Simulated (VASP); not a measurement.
# MnAl2O4 (Fd-3m) in VASP: electric field gradients with HSE06

Aim: the electric field gradients of MnAl2O4 with HSE06.

All numbers are computed with VASP 6.6.1; they aren't measurements. Logs are shortened: lines on timing, memory, paths and dates and some standing lists are left out, and cuts for length are marked.

**1. The cell of the first run**

It takes space group Fd-3m (No. 227, cubic). The conventional cell has a = 8.187 Å, b = 8.187 Å, c = 8.187 Å, α = 90.00°, β = 90.00°, γ = 90.00°. Within 2.7 Å of Mn (site symmetry -43m) lie 4 O at 2.00 Å. Al (site symmetry -3m) has 6 O at 1.92 Å within 2.5 Å. O (site symmetry 3m) has 3 Al at 1.92 Å and 1 Mn at 2.00 Å and 3 O at 2.52 Å within 2.6 Å.

**2. Electric field gradients, HSE06, collinear spin, ferromagnetic start**

The input, POSCAR:

```
MnAl2O4
1.0
    0.0000000000      4.0933241557      4.0933241557
    4.0933241557      0.0000000000      4.0933241557
    4.0933241557      4.0933241557      0.0000000000
Mn Al O
2 4 8
Direct
    0.0000000000      0.0000000000      0.0000000000
    0.2500000000      0.2500000000      0.2500000000
    0.6250000000      0.1250000000      0.6250000000
    0.6250000000      0.6250000000      0.6250000000
    0.1250000000      0.6250000000      0.6250000000
    0.6250000000      0.6250000000      0.1250000000
    0.4241430600      0.8586189800      0.8586189800
    0.8586189800      0.8586189800      0.4241430600
    0.3913810200      0.8258569400      0.3913810200
    0.8586189800      0.8586189800      0.8586189800
    0.3913810200      0.3913810200      0.8258569400
    0.8258569400      0.3913810200      0.3913810200
    0.8586189800      0.4241430600      0.8586189800
    0.3913810200      0.3913810200      0.3913810200
```

The input, INCAR.step1:

```
SYSTEM = MnAl2O4
ALGO = Normal
EDIFF = 1E-5
ENCUT = 520
GGA = PE
ISIF = 2
ISMEAR = -1
ISPIN = 2
LASPH = .True.
LCHARG = .False.
LMAXMIX = 4
LORBIT = 11
LREAL = .False.
LUSENCCL = .False.
LWAVE = .True.
MAGMOM = 4 4 0 0 0 0 0 0 0 0 0 0 0 0
NBANDS = 60
NELM = 150
PREC = Accurate
SIGMA = 0.02
```

The input, INCAR.step2:

```
SYSTEM = MnAl2O4
ALGO = Normal
EDIFF = 1E-8
ENCUT = 520
GGA = PE
HFSCREEN = 0.2079
ISIF = 2
ISMEAR = -1
ISPIN = 2
ISTART = 1
LASPH = .True.
LCHARG = .False.
LEFG = .True.
LHFCALC = .True.
LMAXMIX = 4
LORBIT = 11
LREAL = .False.
LUSENCCL = .False.
LWAVE = .False.
MAGMOM = 4 4 0 0 0 0 0 0 0 0 0 0 0 0
NBANDS = 60
NELM = 150
PREC = Accurate
PRECFOCK = Fast
SIGMA = 0.02
```

The input, KPOINTS:

```
k-points
0
Gamma
  3 3 3
  0 0 0
```

Potentials or basis: VASP PAW PBE potentials, release 64 (Mn_pv, Al, O).

Launch:

```
cat potpaw_PBE.64/Mn_pv/POTCAR potpaw_PBE.64/Al/POTCAR potpaw_PBE.64/O/POTCAR > POTCAR
cp INCAR.step1 INCAR
mpirun -np 1 vasp_std > vasp.out
cp INCAR.step2 INCAR
mpirun -np 1 vasp_std > vasp.out
```

OUTCAR:

```text
SYSTEM = MnAl2O4
   EDIFF = 1E-8
   ENCUT = 520
   GGA = PE
   HFSCREEN = 0.2079
   ISIF = 2
   ISMEAR = -1
   ISPIN = 2
   ISTART = 1
   LASPH = .True.
   LHFCALC = .True.
   LORBIT = 11
   LREAL = .False.
   NELM = 150
   PREC = Accurate
   PRECFOCK = Fast

 ion  position               nearest neighbor table
   1  0.000  0.000  0.000-  10 2.00   8 2.00   7 2.00  13 2.00
   2  0.250  0.250  0.250-  14 2.00  11 2.00  12 2.00   9 2.00
   3  0.625  0.125  0.625-   7 1.92   8 1.92  11 1.92  12 1.92  10 1.92  14 1.92   4 2.89   6 2.89
                             4 2.89   5 2.89   6 2.89   5 2.89
   4  0.625  0.625  0.625-   7 1.92   8 1.92   9 1.92  11 1.92  12 1.92  13 1.92   3 2.89   5 2.89
                             6 2.89   6 2.89   3 2.89   5 2.89
   5  0.125  0.625  0.625-   8 1.92   9 1.92  11 1.92  13 1.92  10 1.92  14 1.92   4 2.89   6 2.89
                             3 2.89   3 2.89   4 2.89   6 2.89
   6  0.625  0.625  0.125-   7 1.92   9 1.92  12 1.92  13 1.92  10 1.92  14 1.92   4 2.89   3 2.89
                             4 2.89   5 2.89   3 2.89   5 2.89
   7  0.424  0.859  0.859-   3 1.92   6 1.92   4 1.92   1 2.00
   8  0.859  0.859  0.424-   3 1.92   5 1.92   4 1.92   1 2.00
   9  0.391  0.826  0.391-   5 1.92   6 1.92   4 1.92   2 2.00
  10  0.859  0.859  0.859-   3 1.92   5 1.92   6 1.92   1 2.00
  11  0.391  0.391  0.826-   3 1.92   5 1.92   4 1.92   2 2.00
  12  0.826  0.391  0.391-   3 1.92   6 1.92   4 1.92   2 2.00
  13  0.859  0.424  0.859-   5 1.92   6 1.92   4 1.92   1 2.00
  14  0.391  0.391  0.391-   3 1.92   5 1.92   6 1.92   2 2.00

  LATTYP: Found a face centered cubic cell.
 ALAT       =     8.1866483114

  Lattice vectors:

 A1 = (   0.0000000000,   4.0933241557,   4.0933241557)
 A2 = (   4.0933241557,   0.0000000000,   4.0933241557)
 A3 = (   4.0933241557,   4.0933241557,   0.0000000000)

Analysis of symmetry for initial positions (statically):
=====================================================================
 Subroutine PRICEL returns:
 Original cell was already a primitive cell.

 Routine SETGRP: Setting up the symmetry group for a
 face centered cubic supercell.

 Subroutine GETGRP returns: Found 48 space group operations
 (whereof 24 operations were pure point group operations)
 out of a pool of 48 trial point group operations.

The static configuration has the point symmetry T_d .
 The point group associated with its full space group is O_h .

Analysis of symmetry for dynamics (positions and initial velocities):
=====================================================================
 Subroutine PRICEL returns:
 Original cell was already a primitive cell.

 Routine SETGRP: Setting up the symmetry group for a
 face centered cubic supercell.

[... 704 lines left out ...]
   1      -0.000    -0.000     0.000    -0.003    -0.003    -0.003
   2      -0.000     0.000     0.000    -0.003    -0.003    -0.003
   3      -0.000    -0.000     0.000     6.888    -6.888     6.888
   4       0.000    -0.000    -0.000    -6.888    -6.888    -6.888
   5       0.000     0.000    -0.000     6.888     6.888    -6.888
   6      -0.000     0.000    -0.000    -6.888     6.888     6.888
   7       0.001    -0.001    -0.001     5.989     5.989    -5.989
   8      -0.001    -0.001     0.001    -5.989     5.989     5.990
   9      -0.001     0.001    -0.001     5.989    -5.990     5.990
  10      -0.000     0.000     0.000    -5.990    -5.991    -5.990
  11      -0.001    -0.001     0.001    -5.989     5.989     5.990
  12       0.001    -0.001    -0.001     5.989     5.989    -5.989
  13      -0.001     0.001    -0.001     5.989    -5.990     5.990
  14      -0.000     0.000     0.000    -5.990    -5.991    -5.990
---------------------------------------------------------------------

 Electric field gradients after diagonalization (V/A^2)
 (convention: |V_zz| > |V_xx| > |V_yy|)
----------------------------------------------------------------------
 ion       V_xx      V_yy      V_zz     asymmetry (V_yy - V_xx)/ V_zz
----------------------------------------------------------------------
   1       0.003     0.003    -0.006       0.026
   2       0.003     0.003    -0.006       0.025
   3       6.888     6.888   -13.776       0.000
   4       6.888     6.888   -13.776       0.000
   5       6.888     6.888   -13.776       0.000
   6       6.888     6.888   -13.776       0.000
   7       5.989     5.988   -11.977       0.000
   8       5.990     5.988   -11.978       0.000
   9       5.990     5.989   -11.979       0.000
  10       5.991     5.990   -11.981       0.000
  11       5.990     5.988   -11.978       0.000
  12       5.989     5.988   -11.977       0.000
  13       5.990     5.989   -11.979       0.000
  14       5.991     5.990   -11.981       0.000
----------------------------------------------------------------------

           NMR quadrupolar parameters

 Cq : quadrupolar parameter    Cq=e*Q*V_zz/h
 eta: asymmetry parameters     (V_yy - V_xx)/ V_zz
 Q  : nuclear electric quadrupole moment in mb (millibarn)
----------------------------------------------------------------------
 ion       Cq(MHz)       eta       Q (mb)
----------------------------------------------------------------------
   1      -0.000       0.026       1.000
   2      -0.000       0.025       1.000
   3      -0.033       0.000       1.000
   4      -0.033       0.000       1.000
   5      -0.033       0.000       1.000
   6      -0.033       0.000       1.000
   7      -0.029       0.000       1.000
   8      -0.029       0.000       1.000
   9      -0.029       0.000       1.000
  10      -0.029       0.000       1.000
  11      -0.029       0.000       1.000
  12      -0.029       0.000       1.000
  13      -0.029       0.000       1.000
  14      -0.029       0.000       1.000
----------------------------------------------------------------------

 total charge

# of ion       s       p       d       tot
------------------------------------------
    1        0.243   6.253   4.968  11.465
    2        0.243   6.253   4.968  11.465
    3        0.345   0.398   0.000   0.743
    4        0.345   0.398   0.000   0.743
    5        0.345   0.398   0.000   0.743
    6        0.345   0.398   0.000   0.743
    7        1.553   3.629   0.000   5.182
    8        1.553   3.629   0.000   5.182
    9        1.553   3.629   0.000   5.182
   10        1.553   3.629   0.000   5.182
   11        1.553   3.629   0.000   5.182
   12        1.553   3.629   0.000   5.182
   13        1.553   3.629   0.000   5.182
   14        1.553   3.629   0.000   5.182
--------------------------------------------------
tot         14.291  43.134   9.936  67.360

 magnetization (x)

# of ion       s       p       d       tot
------------------------------------------
    1        0.022   0.058   4.438   4.518
    2        0.022   0.058   4.438   4.518
    3        0.004   0.004   0.000   0.008
    4        0.004   0.004   0.000   0.008
    5        0.004   0.004   0.000   0.008
    6        0.004   0.004   0.000   0.008
    7        0.003   0.034   0.000   0.037
    8        0.003   0.034   0.000   0.037
    9        0.003   0.034   0.000   0.037
   10        0.003   0.034   0.000   0.037
   11        0.003   0.034   0.000   0.037
   12        0.003   0.034   0.000   0.037
   13        0.003   0.034   0.000   0.037
   14        0.003   0.034   0.000   0.037
--------------------------------------------------
tot          0.086   0.403   8.877   9.366
```

It took 46 min on 1 × NVIDIA H100 80GB with 1 thread of AMD EPYC 7R13 (Zen 3), shared host; peak memory 1.4 GiB.

Results:

```yaml
Free_energy: -138.5064 eV
Pressure: 1.1 GPa
Largest_force: 0.034 eV/Å
Band_gap_on_the_k_mesh: 4.01 eV
Net_moment: 10.00 μB per cell
Site_moments: Mn +4.52; Al +0.01; O +0.04 μB
Largest_electric_field_gradient_by_atom: Mn -0.0; Al -13.8; O -12.0 V/Å²
Valence_electrons_inside_the_program's_atomic_spheres: Mn 11.46; Al 0.74; O 5.18
```

Forces in eV/Å, atoms in the order of the input:
```
Mn   0.000  0.000  0.000
Mn   0.000  0.000  0.000
Al   0.000  0.000  0.000
Al   0.000  0.000  0.000
Al   0.000  0.000  0.000
Al   0.000  0.000  0.000
O   -0.020  0.020  0.020
O    0.020  0.020 -0.020
O   -0.020  0.020 -0.020
O   -0.020 -0.020 -0.020
O   -0.020 -0.020  0.020
O    0.020 -0.020 -0.020
O    0.020 -0.020  0.020
O    0.020  0.020  0.020
```

Electric field gradients, principal values (V/Å²):
```csv
atom,least,middle,greatest (by size)
1 Mn,0.003,0.003,-0.006
2 Mn,0.003,0.003,-0.006
3 Al,6.888,6.888,-13.776
4 Al,6.888,6.888,-13.776
5 Al,6.888,6.888,-13.776
6 Al,6.888,6.888,-13.776
7 O,5.988,5.989,-11.977
8 O,5.988,5.990,-11.978
9 O,5.989,5.990,-11.979
10 O,5.990,5.991,-11.981
11 O,5.988,5.990,-11.978
12 O,5.988,5.989,-11.977
13 O,5.989,5.990,-11.979
14 O,5.990,5.991,-11.981
```

Caveat: the k points lie up to 0.44 Å⁻¹ apart; without QUAD_EFG the Cq values of the log hold for a quadrupole moment of 1 mb, not for the nuclei; the PAW data sets were made with another functional, which shifts forces and pressure a little; the run started ferromagnetic, and an antiferromagnetic order may lie lower in energy.
